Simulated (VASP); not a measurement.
**MgCu2: accuracy against cost in the speed settings and number of MPI ranks**

Aim: find what the speed settings and number of MPI ranks change for MgCu2, and what they cost. The series runs use LDA. The speed settings tried: KPAR = 1, NCORE = 1; KPAR = 1, NCORE = 2; KPAR = 1, NCORE = 8; KPAR = 2, NCORE = 1; KPAR = 2, NCORE = 4; KPAR = 8, NCORE = 1; LREAL = Auto; NSIM = 1; NSIM = 8; ALGO = Fast; ISYM = 0; PREC = Normal; LPLANE = .FALSE.. The number of MPI ranks tried: 1 ranks; 2 ranks; 4 ranks; 8 ranks. The start is a cell from a database of measured crystal structures.

Program: VASP 6.6.1. Level of theory: LDA; plane waves and PAW (Mg, Cu). Results are calculated unless marked as measured.

The database entry behind the starting cell differs from later determinations by our own check (0.1 to 0.3 % short, probably kX units), so it need not match the best structure at ambient conditions.

### 1. Set-up

It takes space group Fd-3m (No. 227, cubic). Conventional cell: a = 7.021 Å, b = 7.021 Å, c = 7.021 Å, α = 90.00°, β = 90.00°, γ = 90.00°. Mg has 12 Cu at 2.91 Å and 4 Mg at 3.04 Å nearest. Nearest to Cu lie 6 Cu at 2.48 Å and 6 Mg at 2.91 Å. Farther neighbours are not listed.

Coordinates:

```cif
data_structure
_symmetry_space_group_name_H-M 'Fd-3m:1'
_symmetry_Int_Tables_number 227
_cell_length_a 7.0210
_cell_length_b 7.0210
_cell_length_c 7.0210
_cell_angle_alpha 90.000
_cell_angle_beta 90.000
_cell_angle_gamma 90.000
_cell_volume 346.10
loop_
_atom_site_label
_atom_site_type_symbol
_atom_site_symmetry_multiplicity
_atom_site_Wyckoff_symbol
_atom_site_fract_x
_atom_site_fract_y
_atom_site_fract_z
_atom_site_occupancy
Mg1 Mg 8 b 0.00000 0.00000 0.50000 1
Cu1 Cu 16 c 0.12500 0.12500 0.12500 1
```

### 2. Speed settings: KPAR = 1, NCORE = 1

KPAR splits the ranks over k-points and NCORE shares a band among ranks; these and NSIM or LPLANE change the time, not the physics, while LREAL, PREC, ALGO and ISYM can move both. LDA, the lowest rung, knows the local density alone.

Input file INCAR:

```
SYSTEM = MgCu2
PREC = Accurate
ENCUT = 400
EDIFF = 1E-06
NELM = 100
ISMEAR = -1
SIGMA = 0.05
LREAL = .FALSE.
ALGO = Normal
GGA = CA
NBANDS = 30
LASPH = .TRUE.
LORBIT = 11
LWAVE = .FALSE.
LCHARG = .FALSE.
KPAR = 1
NCORE = 1
ISIF = 2
```

Input file POSCAR:

```
MgCu2
1.0
    0.0000000000      3.5105000000      3.5105000000
    3.5105000000      0.0000000000      3.5105000000
    3.5105000000      3.5105000000      0.0000000000
Mg Cu
2 4
Direct
    0.0000000000      0.0000000000      0.0000000000
    0.2500000000      0.2500000000      0.2500000000
    0.6250000000      0.6250000000      0.6250000000
    0.1250000000      0.6250000000      0.6250000000
    0.6250000000      0.6250000000      0.1250000000
    0.6250000000      0.1250000000      0.6250000000
```

Input file KPOINTS:

```
Automatic mesh
0
Gamma
6 6 6
0 0 0
```

The projector-augmented-wave data sets are Mg and Cu (PBE family, release 64).

Launch:

```
mpirun -np 8 vasp_std
```

The program printed:

```text
[banner, memory and clock lines left out]
running    8 mpi-ranks, on    1 nodes
 distrk:  each k-point on    8 cores,    1 groups
 distr:  one band on    1 cores,    8 groups

 POSCAR found type information on POSCAR MgCu
 POSCAR found :  2 types and       6 ions
|                                                                             |
|           W    W    AA    RRRRR   N    N  II  N    N   GGGG   !!!           |
|           W    W   A  A   R    R  NN   N  II  NN   N  G    G  !!!           |
|           W    W  A    A  R    R  N N  N  II  N N  N  G       !!!           |
|           W WW W  AAAAAA  RRRRR   N  N N  II  N  N N  G  GGG   !            |
|           WW  WW  A    A  R   R   N   NN  II  N   NN  G    G                |
|           W    W  A    A  R    R  N    N  II  N    N   GGGG   !!!           |
|                                                                             |
|     For optimal performance we recommend to set                             |
|       NCORE = 2 up to number-of-cores-per-socket                            |
|     NCORE specifies how many cores store one orbital (NPAR=cpu/NCORE).      |
|     This setting can greatly improve the performance of VASP for DFT.       |
|     The default, NCORE=1 might be grossly inefficient on modern             |
|     multi-core architectures or massively parallel machines. Do your        |
|     Unfortunately you need to use the default for GW and RPA                |
|     calculations (for HF NCORE is supported but not extensively tested      |
|     yet).                                                                   |
|                                                                             |

|                                                                             |
|               ----> ADVICE to this user running VASP <----                  |
|                                                                             |
|     You enforced a specific xc type in the INCAR file but a different       |
|     [... a line on the potential file left out ...]
|     I HOPE YOU KNOW WHAT YOU ARE DOING!                                     |
|                                                                             |

 LDA part: xc-table for (Slater(with rela. corr.)+CA(PZ))
 , standard interpolation
|                                                                             |
|           W    W    AA    RRRRR   N    N  II  N    N   GGGG   !!!           |
|           W    W   A  A   R    R  NN   N  II  NN   N  G    G  !!!           |
|           W    W  A    A  R    R  N N  N  II  N N  N  G       !!!           |
|           W WW W  AAAAAA  RRRRR   N  N N  II  N  N N  G  GGG   !            |
|           WW  WW  A    A  R   R   N   NN  II  N   NN  G    G                |
|           W    W  A    A  R    R  N    N  II  N    N   GGGG   !!!           |
|                                                                             |
|     The number of bands has been changed from the values supplied in        |
|     The orbitals not found in the WAVECAR file will be initialized with     |
|     random numbers, which is usually adequate. For correlated               |
|     calculations, however, you should redo the groundstate calculation.     |
|     I found NBANDS = 30. Now, NBANDS = 32.                                  |
|                                                                             |

 POSCAR, INCAR and KPOINTS ok, starting setup
 FFT: planning ... GRIDC
 FFT: planning ... GRID_SOFT
 FFT: planning ... GRID
 WAVECAR not read
 entering main loop
       N       E                     dE             d eps       ncg     rms          rms(c)
DAV:   1     0.332696094175E+03    0.33270E+03   -0.17461E+04  1032   0.178E+03
DAV:   2    -0.295657625444E+01   -0.33565E+03   -0.32153E+03  1024   0.347E+02
DAV:   3    -0.283587357499E+02   -0.25402E+02   -0.22917E+02  1168   0.145E+02
DAV:   4    -0.289013614131E+02   -0.54263E+00   -0.53793E+00  1344   0.261E+01
DAV:   5    -0.289096324377E+02   -0.82710E-02   -0.82704E-02  1544   0.255E+00    0.219E+01
DAV:   6    -0.302172269243E+02   -0.13076E+01   -0.88210E+01  1192   0.199E+02    0.160E+01
DAV:   7    -0.233822390872E+02    0.68350E+01   -0.22490E+01  1256   0.934E+01    0.241E+00
DAV:   8    -0.234027201862E+02   -0.20481E-01   -0.36596E+00  1504   0.322E+01    0.405E+00
DAV:   9    -0.231663219503E+02    0.23640E+00   -0.81479E-01  1264   0.180E+01    0.402E-01
DAV:  10    -0.231671867310E+02   -0.86478E-03   -0.31219E-02  1320   0.184E+00    0.299E-01
DAV:  11    -0.231656303872E+02    0.15563E-02   -0.82796E-03  1408   0.175E+00    0.837E-02
DAV:  12    -0.231655213297E+02    0.10906E-03   -0.82331E-04  1480   0.496E-01    0.186E-02
DAV:  13    -0.231655187994E+02    0.25303E-05   -0.28603E-05  1592   0.711E-02    0.280E-03
DAV:  14    -0.231655190081E+02   -0.20865E-06   -0.92417E-07   872   0.123E-02
   1 F= -.23165519E+02 E0= -.23149733E+02  d E =-.315711E-01
```

Elapsed: 2.8 s, on 8 MPI ranks of Intel Xeon 6975P-C (Granite Rapids), shared host; peak memory 0.88 GiB.

Lines that name or quote the potential files are left out of all logs, and their timing lines are given in words.

Parts of OUTCAR (step 2):

```text
ion  position               nearest neighbor table
   1  0.000  0.000  0.000-   3 2.91   5 2.91   6 2.91   3 2.91   4 2.91   5 2.91   3 2.91   4 2.91
                             6 2.91   4 2.91   5 2.91   6 2.91   2 3.04   2 3.04   2 3.04   2 3.04
   2  0.250  0.250  0.250-   4 2.91   5 2.91   6 2.91   3 2.91   4 2.91   6 2.91   3 2.91   4 2.91
                             5 2.91   3 2.91   5 2.91   6 2.91   1 3.04   1 3.04   1 3.04   1 3.04
   3  0.625  0.625  0.625-   4 2.48   5 2.48   6 2.48   5 2.48   6 2.48   4 2.48   1 2.91   2 2.91
                             1 2.91   2 2.91   1 2.91   2 2.91
   4  0.125  0.625  0.625-   3 2.48   5 2.48   6 2.48   3 2.48   5 2.48   6 2.48   2 2.91   1 2.91
                             1 2.91   2 2.91   2 2.91   1 2.91
   5  0.625  0.625  0.125-   3 2.48   3 2.48   4 2.48   6 2.48   6 2.48   4 2.48   1 2.91   2 2.91
                             1 2.91   2 2.91   1 2.91   2 2.91
   6  0.625  0.125  0.625-   3 2.48   5 2.48   3 2.48   4 2.48   5 2.48   4 2.48   2 2.91   1 2.91
                             2 2.91   2 2.91   1 2.91   1 2.91

  LATTYP: Found a face centered cubic cell.
 ALAT       =     7.0210000000

 Subroutine GETGRP returns: Found 48 space group operations
 (whereof 24 operations were pure point group operations)

The static configuration has the point symmetry T_d .
 The point group associated with its full space group is O_h .

 Found     16 irreducible k-points:

   k-points           NKPTS =     16   k-points in BZ     NKDIM =     16   number of bands    NBANDS=     32

   dimension x,y,z NGX =    32 NGY =   32 NGZ =   32
   dimension x,y,z NGXF=    64 NGYF=   64 NGZF=   64

   ENCUT  =  400.0 eV  29.40 Ry    5.42 a.u.   8.10  8.10  8.10*2*pi/ulx,y,z

   NELECT =      48.0000    total number of electrons

 k-points in reciprocal lattice and weights: Automatic mesh
   0.00000000  0.00000000  0.00000000       0.005
   0.16666667  0.00000000  0.00000000       0.037
   0.33333333  0.00000000  0.00000000       0.037
   0.50000000  0.00000000  0.00000000       0.019
   0.16666667  0.16666667  0.00000000       0.028
   0.33333333  0.16666667  0.00000000       0.111
   0.50000000  0.16666667  0.00000000       0.111
  -0.33333333  0.16666667  0.00000000       0.111
  -0.16666667  0.16666667  0.00000000       0.056
[...]
-0.33333333  0.33333333  0.16666667       0.111
  -0.33333333  0.50000000  0.16666667       0.056

 average (electrostatic) potential at core
       1 -35.4319       2 -35.4319       3 -65.4129       4 -65.4129       5 -65.4129
       6 -65.4129

 E-fermi :   5.2356

 k-point     1 :       0.0000    0.0000    0.0000
  band No.  band energies     occupation
    ...
     18       3.0074      2.00000
     19       3.7131      2.00000
     20       3.7131      2.00000
     21       3.7131      2.00000
     22       5.2072      1.27709
     23       5.4074      0.06237
     24       5.4074      0.06237
     25       5.4074      0.06237
     26       8.1723      0.00000
     27       8.1723      0.00000
    ...

 k-point     2 :       0.1667    0.0000    0.0000
  band No.  band energies     occupation
    ...
     19       3.4488      2.00000
     20       3.4488      2.00000
     21       3.7132      2.00000
     22       3.9066      2.00000
     23       5.2662      0.70380
     24       5.5879      0.00174
     25       5.5879      0.00174
     26       7.5515      0.00000
     27       7.5515      0.00000
     28       8.6967      0.00000
    ...

 k-point     3 :       0.3333    0.0000    0.0000
  band No.  band energies     occupation
    ...
     19       2.9685      2.00000
     20       3.1059      2.00000
     21       3.1059      2.00000
     22       3.7130      2.00000
     23       5.2460      0.89663
     24       5.7145      0.00014
     25       5.7145      0.00014
     26       6.9731      0.00000
     27       6.9732      0.00000
     28       8.5193      0.00000
    ...

  Total       -4.0013913     -4.0013913     -4.0013913      0.0000000      0.0000000      0.0000000
  in kB      -74.0942791    -74.0942791    -74.0942791      0.0000000      0.0000000      0.0000000
  external PRESSURE =     -74.0942791 kB  Pullay stress =       0.0000000 kB

  energy-cutoff  :      400.00
  volume of cell :       86.52
      direct lattice vectors                 reciprocal lattice vectors
     0.000000000  3.510500000  3.510500000    -0.142429853  0.142429853  0.142429853
     3.510500000  0.000000000  3.510500000     0.142429853 -0.142429853  0.142429853
     3.510500000  3.510500000  0.000000000     0.142429853  0.142429853 -0.142429853

 POSITION                                       TOTAL-FORCE (eV/Angst)
 -----------------------------------------------------------------------------------
      0.00000      0.00000      0.00000         0.000000      0.000000      0.000000
      1.75525      1.75525      1.75525        -0.000000     -0.000000     -0.000000
      4.38812      4.38812      4.38812        -0.000000     -0.000000      0.000000
      4.38812      2.63287      2.63287        -0.000000     -0.000000      0.000000
      2.63287      2.63287      4.38812        -0.000000     -0.000000      0.000000
      2.63287      4.38812      2.63287        -0.000000     -0.000000      0.000000
 -----------------------------------------------------------------------------------
    total drift:                                0.000000      0.000000      0.000000

  FREE ENERGIE OF THE ION-ELECTRON SYSTEM (eV)
  ---------------------------------------------------
  free  energy   TOTEN  =       -23.1655190081 eV

  energy  without entropy=      -23.1339478968  energy(sigma->0) =      -23.14973345

 total charge
# of ion       s       p       d       tot
------------------------------------------
    1        0.194   0.138   0.023   0.356
    2        0.194   0.138   0.023   0.356
    3        0.491   0.385   9.164  10.040
    4        0.491   0.385   9.164  10.040
    5        0.491   0.385   9.164  10.040
    6        0.491   0.385   9.164  10.040
--------------------------------------------------
tot          2.353   1.815  36.703  40.872

[... 3 further parts left out ...]
```

The k-mesh is coarse for a metal. The PAW data sets were made with PBE, though LDA sets exist; this is a small mismatch.

This step gave:

* electronic steps: 14
* electrons: 48
* bands: 32
* irreducible k points: 16
* symmetry operations: 48
* free energy (TOTEN): -23.17 eV
* energy at zero smearing: -23.15 eV
* Fermi energy: 5.236 eV
* pressure: -7.409 GPa
* metallic: yes

The series starts at -3.8583 eV an atom and -7.41 GPa, after 14 cycles in 2.8 s.

### 3. Speed settings: KPAR = 1, NCORE = 2

INCAR: that of step 2 with these lines changed.

```diff
@@ -16,3 +16,3 @@
 KPAR = 1
-NCORE = 1
+NCORE = 2
 ISIF = 2
```

POSCAR is that of step 2.

KPOINTS is that of step 2.

Launch:

```
mpirun -np 8 vasp_std
```

The program printed:

```text
[banner, memory and clock lines left out]
running    8 mpi-ranks, on    1 nodes
[...]
[... a notice as in an earlier step ...]

 LDA part: xc-table for (Slater(with rela. corr.)+CA(PZ))
 , standard interpolation
 [... a notice as in an earlier step ...]

 POSCAR, INCAR and KPOINTS ok, starting setup
[...]
entering main loop
       N       E                     dE             d eps       ncg     rms          rms(c)
DAV:   1     0.332696094176E+03    0.33270E+03   -0.17461E+04  1032   0.178E+03
DAV:   2    -0.295657625473E+01   -0.33565E+03   -0.32153E+03  1024   0.347E+02
DAV:   3    -0.283587357502E+02   -0.25402E+02   -0.22917E+02  1168   0.145E+02
DAV:   4    -0.289013614135E+02   -0.54263E+00   -0.53793E+00  1344   0.261E+01
[...]
DAV:   9    -0.231663219495E+02    0.23640E+00   -0.81479E-01  1264   0.180E+01    0.402E-01
DAV:  10    -0.231671867312E+02   -0.86478E-03   -0.31219E-02  1320   0.184E+00    0.299E-01
DAV:  11    -0.231656303869E+02    0.15563E-02   -0.82796E-03  1408   0.175E+00    0.837E-02
[... 1 cycle as in an earlier step ...]
DAV:  13    -0.231655187991E+02    0.25307E-05   -0.28603E-05  1592   0.711E-02    0.280E-03
DAV:  14    -0.231655190081E+02   -0.20902E-06   -0.92417E-07   872   0.123E-02
   1 F= -.23165519E+02 E0= -.23149733E+02  d E =-.315711E-01
```

Run time: 3 s. Hardware: 8 MPI ranks; peak memory 0.87 GiB; 19 s of CPU time.

OUTCAR, selected parts (step 3):

```text
  Total       -4.0013913     -4.0013913     -4.0013913      0.0000000      0.0000000      0.0000000
  in kB      -74.0942793    -74.0942793    -74.0942793      0.0000000      0.0000000      0.0000000
  external PRESSURE =     -74.0942793 kB  Pullay stress =       0.0000000 kB

 POSITION                                       TOTAL-FORCE (eV/Angst)
 -----------------------------------------------------------------------------------
      0.00000      0.00000      0.00000        -0.000000     -0.000000      0.000000
      1.75525      1.75525      1.75525         0.000000      0.000000     -0.000000
      4.38812      4.38812      4.38812        -0.000000     -0.000000      0.000000
      4.38812      2.63287      2.63287        -0.000000     -0.000000      0.000000
      2.63287      2.63287      4.38812        -0.000000     -0.000000      0.000000
      2.63287      4.38812      2.63287        -0.000000     -0.000000      0.000000
 -----------------------------------------------------------------------------------
    total drift:                                0.000000      0.000000      0.000000

[... 4 parts as in an earlier step ...]

[... 1 further part left out ...]
[key lines of the parts left out:]
E-fermi :   5.2356
```

Against the first of the series the energy stays within 0.01 meV an atom and the pressure within 0.01 GPa, after 14 cycles in 3 s.

### 4. Speed settings: KPAR = 1, NCORE = 8

INCAR: that of step 3 with these lines changed.

```diff
@@ -16,3 +16,3 @@
 KPAR = 1
-NCORE = 2
+NCORE = 8
 ISIF = 2
```

POSCAR is that of step 3.

KPOINTS is that of step 3.

Launch:

```
mpirun -np 8 vasp_std
```

The program printed:

```text
[banner, memory and clock lines left out]
running    8 mpi-ranks, on    1 nodes
[...]
[... a notice as in an earlier step ...]

 [... a notice as in an earlier step ...]

 LDA part: xc-table for (Slater(with rela. corr.)+CA(PZ))
 , standard interpolation
 POSCAR, INCAR and KPOINTS ok, starting setup
[...]
entering main loop
       N       E                     dE             d eps       ncg     rms          rms(c)
DAV:   1     0.333819998745E+03    0.33382E+03   -0.17647E+04   960   0.191E+03
DAV:   2    -0.349070523212E+01   -0.33731E+03   -0.32643E+03   960   0.365E+02
DAV:   3    -0.283113459757E+02   -0.24821E+02   -0.22112E+02  1070   0.150E+02
DAV:   4    -0.289027868497E+02   -0.59144E+00   -0.58820E+00  1348   0.280E+01
[...]
DAV:  12    -0.231655205510E+02    0.98666E-04   -0.90832E-04  1350   0.538E-01    0.154E-02
DAV:  13    -0.231655187626E+02    0.17884E-05   -0.23389E-05  1476   0.621E-02    0.220E-03
DAV:  14    -0.231655188723E+02   -0.10974E-06   -0.84706E-07   666   0.110E-02
   1 F= -.23165519E+02 E0= -.23149735E+02  d E =-.315686E-01
```

Wall time 2.8 s (8 MPI ranks); peak memory 0.81 GiB.

OUTCAR, selected parts (step 4):

```text
  Total       -3.9670559     -3.9670559     -3.9670559      0.0000000     -0.0000000      0.0000000
  in kB      -73.4584860    -73.4584860    -73.4584860      0.0000000     -0.0000000      0.0000000
  external PRESSURE =     -73.4584860 kB  Pullay stress =       0.0000000 kB

 POSITION                                       TOTAL-FORCE (eV/Angst)
 -----------------------------------------------------------------------------------
      0.00000      0.00000      0.00000        -0.000000     -0.000000     -0.000000
      1.75525      1.75525      1.75525         0.000000      0.000000      0.000000
      4.38812      4.38812      4.38812        -0.000000      0.000000      0.000000
      4.38812      2.63287      2.63287        -0.000000      0.000000      0.000000
      2.63287      2.63287      4.38812        -0.000000      0.000000      0.000000
      2.63287      4.38812      2.63287        -0.000000      0.000000      0.000000
 -----------------------------------------------------------------------------------
    total drift:                                0.000000      0.000000      0.000000

  FREE ENERGIE OF THE ION-ELECTRON SYSTEM (eV)
  ---------------------------------------------------
  free  energy   TOTEN  =       -23.1655188723 eV

  energy  without entropy=      -23.1339502517  energy(sigma->0) =      -23.14973456

[... 1 part as in an earlier step ...]

[... 2 further parts left out ...]
[key lines of the parts left out:]
E-fermi :   5.2356
```

Against the first of the series the energy stays within 0.01 meV an atom; the pressure moves by +0.06 GPa, after 14 cycles in 2.8 s.

(Continued in part 2 of 3.)

[Lines on the potential files, build, host, timing and source positions are cut from VASP's logs without a mark.]

[Logs are printed without paths, hosts, clocks, repeated set-up lines and the standing remarks that a program may print on its own settings, such as how far it seeks lower states.]

[Hosts, paths, dates, database ids (printed as entryN), source tags and the programs' standing remarks are cut or masked in the printed files.]

[A measured line is paired with the nearest computed mode of its activity, which favours agreement.]

[In band tables of VASP the shares of atoms and orbitals are scaled to a sum of 1 inside the atoms' spheres.]
